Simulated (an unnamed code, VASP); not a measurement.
# HfO2: VASP beside the unnamed code, part 2 of 2

One calculation is typed for both programs; each brings its own data sets. How far apart do they land? Of the first pair: The structure shown is the start of the unnamed-code relaxation below; VASP solves that cell, so the two are compared at the walk's first step.

VASP 6.6.1 and the unnamed code.

So far: Starting point; the unnamed code: relaxation, LDA; VASP: single point, LDA, start cell, pair 1.

## Step 3: VASP: single point, LDA, start cell, pair 1 (continued)

Level of this step: LDA; plane waves and PAW (O, Hf_pv) (VASP).

Numbers of over 12 decimals in the logs are rounded to 6 here.

From OUTCAR (step 3):

```text
ion  position               nearest neighbor table
   1  0.000  0.500  0.722-   5 2.03   5 2.03   6 2.19   6 2.19
   2  0.500  0.000  0.778-   6 2.03   6 2.03   5 2.19   5 2.19
   3  0.500  0.000  0.278-   5 2.03   5 2.03   6 2.19   6 2.19
   4  0.000  0.500  0.222-   6 2.03   6 2.03   5 2.19   5 2.19
   5  0.500  0.500  0.500-   1 2.03   3 2.03   1 2.03   3 2.03   2 2.19   4 2.19   2 2.19   4 2.19
                             6 3.44   6 3.44   6 3.44   6 3.44   6 3.44   6 3.44   6 3.44   6 3.44
   6  0.000  0.000  0.000-   2 2.03   4 2.03   2 2.03   4 2.03   3 2.19   1 2.19   1 2.19   3 2.19
                             5 3.44   5 3.44   5 3.44   5 3.44   5 3.44   5 3.44   5 3.44   5 3.44

  LATTYP: Found a simple tetragonal cell.
 ALAT       =     3.4306490000
 C/A-ratio  =     1.4234971284

 Subroutine GETGRP returns: Found 16 space group operations
 (whereof  8 operations were pure point group operations)

The static configuration has the point symmetry D_2d.
 The point group associated with its full space group is D_4h.

 Found     60 irreducible k-points:

   k-points           NKPTS =     60   k-points in BZ     NKDIM =     60   number of bands    NBANDS=     28

   dimension x,y,z NGX =    28 NGY =   28 NGZ =   36
   dimension x,y,z NGXF=    56 NGYF=   56 NGZF=   72

   ENCUT  =  520.0 eV  38.22 Ry    6.18 a.u.   6.38  6.38  9.08*2*pi/ulx,y,z

   NELECT =      44.0000    total number of electrons

 k-points in reciprocal lattice and weights: Automatic mesh
   0.00000000  0.00000000  0.00000000       0.003
   0.12500000  0.00000000  0.00000000       0.010
   0.25000000  0.00000000  0.00000000       0.010
   0.37500000  0.00000000  0.00000000       0.010
   0.50000000  0.00000000  0.00000000       0.005
   0.12500000  0.12500000  0.00000000       0.010
   0.25000000  0.12500000  0.00000000       0.021
   0.37500000  0.12500000  0.00000000       0.021
   0.50000000  0.12500000  0.00000000       0.010
[...]
0.50000000  0.37500000  0.50000000       0.010
   0.50000000  0.50000000  0.50000000       0.003

 average (electrostatic) potential at core
       1 -69.6981       2 -69.6981       3 -69.6981       4 -69.6980       5 -35.7622
       6 -35.7621

 E-fermi :   6.9918

 k-point     1 :       0.0000    0.0000    0.0000
  band No.  band energies     occupation
    ...
     18       3.3041      2.00000
     19       4.4396      2.00000
     20       4.4396      2.00000
     21       4.4774      2.00000
     22       4.6141      2.00000
     23       9.2134      0.00000
     24       9.2136      0.00000
     25       9.8149      0.00000
     26      11.2130      0.00000
     27      11.8942      0.00000
    ...

 k-point     2 :       0.1250    0.0000    0.0000
  band No.  band energies     occupation
    ...
     18       3.3339      2.00000
     19       3.9981      2.00000
     20       4.0572      2.00000
     21       4.5126      2.00000
     22       4.7032      2.00000
     23       9.4652      0.00000
     24       9.5734      0.00000
     25       9.8740      0.00000
     26      11.1942      0.00000
     27      12.3103      0.00000
    ...

 k-point     3 :       0.2500    0.0000    0.0000
  band No.  band energies     occupation
    ...
     18       2.8953      2.00000
     19       3.2691      2.00000
     20       3.7656      2.00000
     21       4.5681      2.00000
     22       4.5720      2.00000
     23       9.8257      0.00000
     24       9.9397      0.00000
     25      10.2523      0.00000
     26      11.1570      0.00000
     27      12.9350      0.00000
    ...

  Total        9.8741613      9.8741613      9.7521668      0.0000000      0.0000000     -0.0000000
  in kB      275.2487440    275.2487440    271.8480671      0.0000000      0.0000000     -0.0000000
  external PRESSURE =     274.1151850 kB  Pullay stress =       0.0000000 kB

  energy-cutoff  :      520.00
  volume of cell :       57.48
      direct lattice vectors                 reciprocal lattice vectors
     3.430649000  0.000000000  0.000000000     0.291490036  0.000000000  0.000000000
     0.000000000  3.430649000  0.000000000     0.000000000  0.291490036  0.000000000
     0.000000000  0.000000000  4.883519000     0.000000000  0.000000000  0.204770372

 POSITION                                       TOTAL-FORCE (eV/Angst)
 -----------------------------------------------------------------------------------
      0.00000      1.71532      3.52620         0.000000      0.000000      0.085948
      1.71532      0.00000      3.79907         0.000000      0.000000     -0.085948
      1.71532      0.00000      1.35731        -0.000000      0.000000     -0.085948
      0.00000      1.71532      1.08445         0.000000      0.000000      0.085948
      1.71532      1.71532      2.44176         0.000000      0.000000      0.000000
      0.00000      0.00000      0.00000        -0.000000      0.000000      0.000000
 -----------------------------------------------------------------------------------
    total drift:                               -0.001207     -0.001207     -0.000079

  FREE ENERGIE OF THE ION-ELECTRON SYSTEM (eV)
  ---------------------------------------------------
  free  energy   TOTEN  =       -65.8250231285 eV

  energy  without entropy=      -65.8250231285  energy(sigma->0) =      -65.82502313

 total charge
# of ion       s       p       d       tot
------------------------------------------
    1        1.559   3.612   0.000   5.172
    2        1.559   3.612   0.000   5.172
    3        1.559   3.612   0.000   5.172
    4        1.559   3.612   0.000   5.172
    5        0.343   6.772   1.673   8.789
    6        0.343   6.772   1.673   8.789
--------------------------------------------------
tot          6.923  27.994   3.346  38.264

[... 3 further parts left out ...]
```

The run ends at a pressure of 27.41 GPa, with forces up to 0.086 eV/Å.

## Step 4: Differences

Known differences besides the potentials themselves: the two LDA forms differ slightly; fixed occupations in the unnamed code, narrow Gaussian smearing in VASP; the data sets hold 76 valence electrons in the unnamed code (on its PAW soft_1 files) and 44 in VASP; the cutoff is 420 eV in the unnamed code and 520 eV in VASP; VASP's log shows a relativistic correction to its local exchange, the unnamed code's none. Total energies have different zeros and are not compared.

Forces (eV/Å; atoms numbered as in POSCAR):

```csv
atom,"unnamed code x, y, z","VASP x, y, z"
O1,"0.000, 0.000, 0.073","0.000, 0.000, 0.086"
O2,"0.000, 0.000, -0.073","0.000, 0.000, -0.086"
O3,"0.000, 0.000, -0.073","0.000, 0.000, -0.086"
O4,"0.000, 0.000, 0.073","0.000, 0.000, 0.086"
Hf5,"0.000, 0.000, 0.000","0.000, 0.000, 0.000"
Hf6,"0.000, 0.000, 0.000","0.000, 0.000, 0.000"
```

The forces differ by 6.3 meV/Å r.m.s., which is 15.4 % of the r.m.s. force of 0.041 eV/Å (both taken over all components).

## Step 5: unnamed code: relaxation, LDA

This run makes the geometry at which the two programs are then compared.

The structure compared here is the end of the unnamed-code relaxation.

This is the run of step 2 again, met here at its other cell.

## Step 6: VASP: single point, LDA, cell relaxed in part, pair 2

The same cell, functional (in two slightly different forms) and mesh now go to VASP, with its own data sets.

INCAR reads:

```
SYSTEM = HfO2
PREC = Accurate
ENCUT = 600
EDIFF = 1E-06
NELM = 120
ISMEAR = 0
SIGMA = 0.01
LREAL = .FALSE.
ALGO = Normal
GGA = CA
NBANDS = 28
LASPH = .TRUE.
LORBIT = 11
LWAVE = .FALSE.
LCHARG = .FALSE.
ISIF = 2
GGA_COMPAT = .FALSE.
EFERMI = MIDGAP
KPAR = 2
```

POSCAR reads:

```
HfO2
1.0
    3.4334372915      0.0000000000      0.0000000000
    0.0000000000      3.4334372915      0.0000000000
    0.0000000000      0.0000000000      4.8755907267
O Hf
4 2
Direct
    0.0000000000      0.5000000000      0.7275601441
    0.5000000000      0.0000000000      0.7724398559
    0.5000000000      0.0000000000      0.2724398559
    0.0000000000      0.5000000000      0.2275601441
    0.5000000000      0.5000000000      0.5000000000
    0.0000000000      0.0000000000      0.0000000000
```

KPOINTS reads:

```
Automatic mesh
0
Gamma
8 8 6
0 0 0
```

PAW data sets: O and Hf_pv (LDA family, release 64).

Launch:

```bash
$ mpirun -np 2 vasp_std
```

The log of the run:

```text
[... set-up lines as in an earlier step ...]
 entering main loop
       N       E                     dE             d eps       ncg     rms          rms(c)
DAV:   1     0.273091133304E+03    0.27309E+03   -0.28011E+04  3360   0.179E+03
DAV:   2    -0.631229962916E+02   -0.33621E+03   -0.32632E+03  4256   0.414E+02
DAV:   3    -0.766495411039E+02   -0.13527E+02   -0.13475E+02  3916   0.760E+01
DAV:   4    -0.767799596015E+02   -0.13042E+00   -0.13035E+00  4288   0.805E+00
[...]
DAV:  11    -0.658446706242E+02    0.44007E-05   -0.35370E-04  3860   0.116E-01    0.324E-02
DAV:  12    -0.658446729591E+02   -0.23349E-05   -0.91504E-06  4116   0.198E-02    0.658E-02
DAV:  13    -0.658446727304E+02    0.22873E-06   -0.53595E-07  2412   0.509E-03
   1 F= -.65844673E+02 E0= -.65844673E+02  d E =0.000000E+00
```

Hardware: 2 MPI ranks of Intel Xeon Platinum 8259CL at 2.50GHz (Skylake/Cascade Lake), shared host.

From OUTCAR (step 6):

```text
  Total        9.3595555      9.3595555      9.3420876      0.0000000      0.0000000      0.0000000
  in kB      260.9037517    260.9037517    260.4168235      0.0000000      0.0000000      0.0000000
  external PRESSURE =     260.7414423 kB  Pullay stress =       0.0000000 kB

 POSITION                                       TOTAL-FORCE (eV/Angst)
 -----------------------------------------------------------------------------------
      0.00000      1.71672      3.54729         0.000000      0.000000      0.010147
      1.71672      0.00000      3.76610         0.000000      0.000000     -0.010147
      1.71672      0.00000      1.32831        -0.000000      0.000000     -0.010147
      0.00000      1.71672      1.10949         0.000000      0.000000      0.010147
      1.71672      1.71672      2.43780        -0.000000      0.000000     -0.000000
      0.00000      0.00000      0.00000         0.000000      0.000000     -0.000000
 -----------------------------------------------------------------------------------
    total drift:                                0.000000      0.000000      0.000000

  FREE ENERGIE OF THE ION-ELECTRON SYSTEM (eV)
  ---------------------------------------------------
  free  energy   TOTEN  =       -65.8446727304 eV

  energy  without entropy=      -65.8446727304  energy(sigma->0) =      -65.84467273

[... 1 part as in an earlier step ...]

[... 2 further parts left out ...]
[key lines of the parts left out:]
E-fermi :   7.0343
```

The run ends at a pressure of 26.07 GPa, with forces up to 0.010 eV/Å.

## Step 7: Differences

What differs besides the data sets and the points named for the pairs above, as far as they apply: the data sets hold 76 valence electrons in the unnamed code (on its PAW soft_1 files) and 44 in VASP; the cutoff is 420 eV in the unnamed code and 600 eV in VASP; the unnamed code's pressure holds a Pulay correction, VASP's none. Total energies have different zeros and are not compared.

Both answers:

```csv
quantity,unnamed code,VASP,difference
pressure (GPa),30.21,26.07,+4.14
gap on the k mesh (eV),4.227,4.301,-0.074
```

The largest component of a force difference here is 10 meV/Å. A gap on the mesh is an upper bound, since the band edges may lie between its points; neither run holds spin-orbit coupling, which can move the band edges of a compound of Hf.

## Step 8: Results

```json
{"r.m.s. force difference (single point, LDA, start cell, pair 1)": "6.3 meV/Å", "difference in pressure (single point, LDA, cell relaxed in part, pair 2)": "4.1 GPa", "difference in gap on the k mesh (single point, LDA, cell relaxed in part, pair 2)": "-0.074 eV"}
```

What this shows: The difference in pressure is 4.1 GPa (single point, LDA, cell relaxed in part, pair 2), beyond the 1 GPa picked in this series as the mark of a large difference. The data sets hold unlike numbers of valence electrons (76 in the unnamed code and 44 in VASP), so part of the differences may come from the potentials. What causes the difference of the single point, LDA, cell relaxed in part, pair 2 pair stays open here. How closely two codes agree says nothing of how well the functional describes the real material.

[Lines on the potential files, build, host, timing and source positions are cut from VASP's logs without a mark.]

[Logs are printed without paths, hosts, clocks, repeated set-up lines and the standing remarks that a program may print on its own settings, such as how far it seeks lower states.]

[Hosts, paths, dates, database ids (printed as entryN), source tags and the programs' standing remarks are cut or masked in the printed files.]

[VASP runs that did not converge can be left out without a line of their own.]
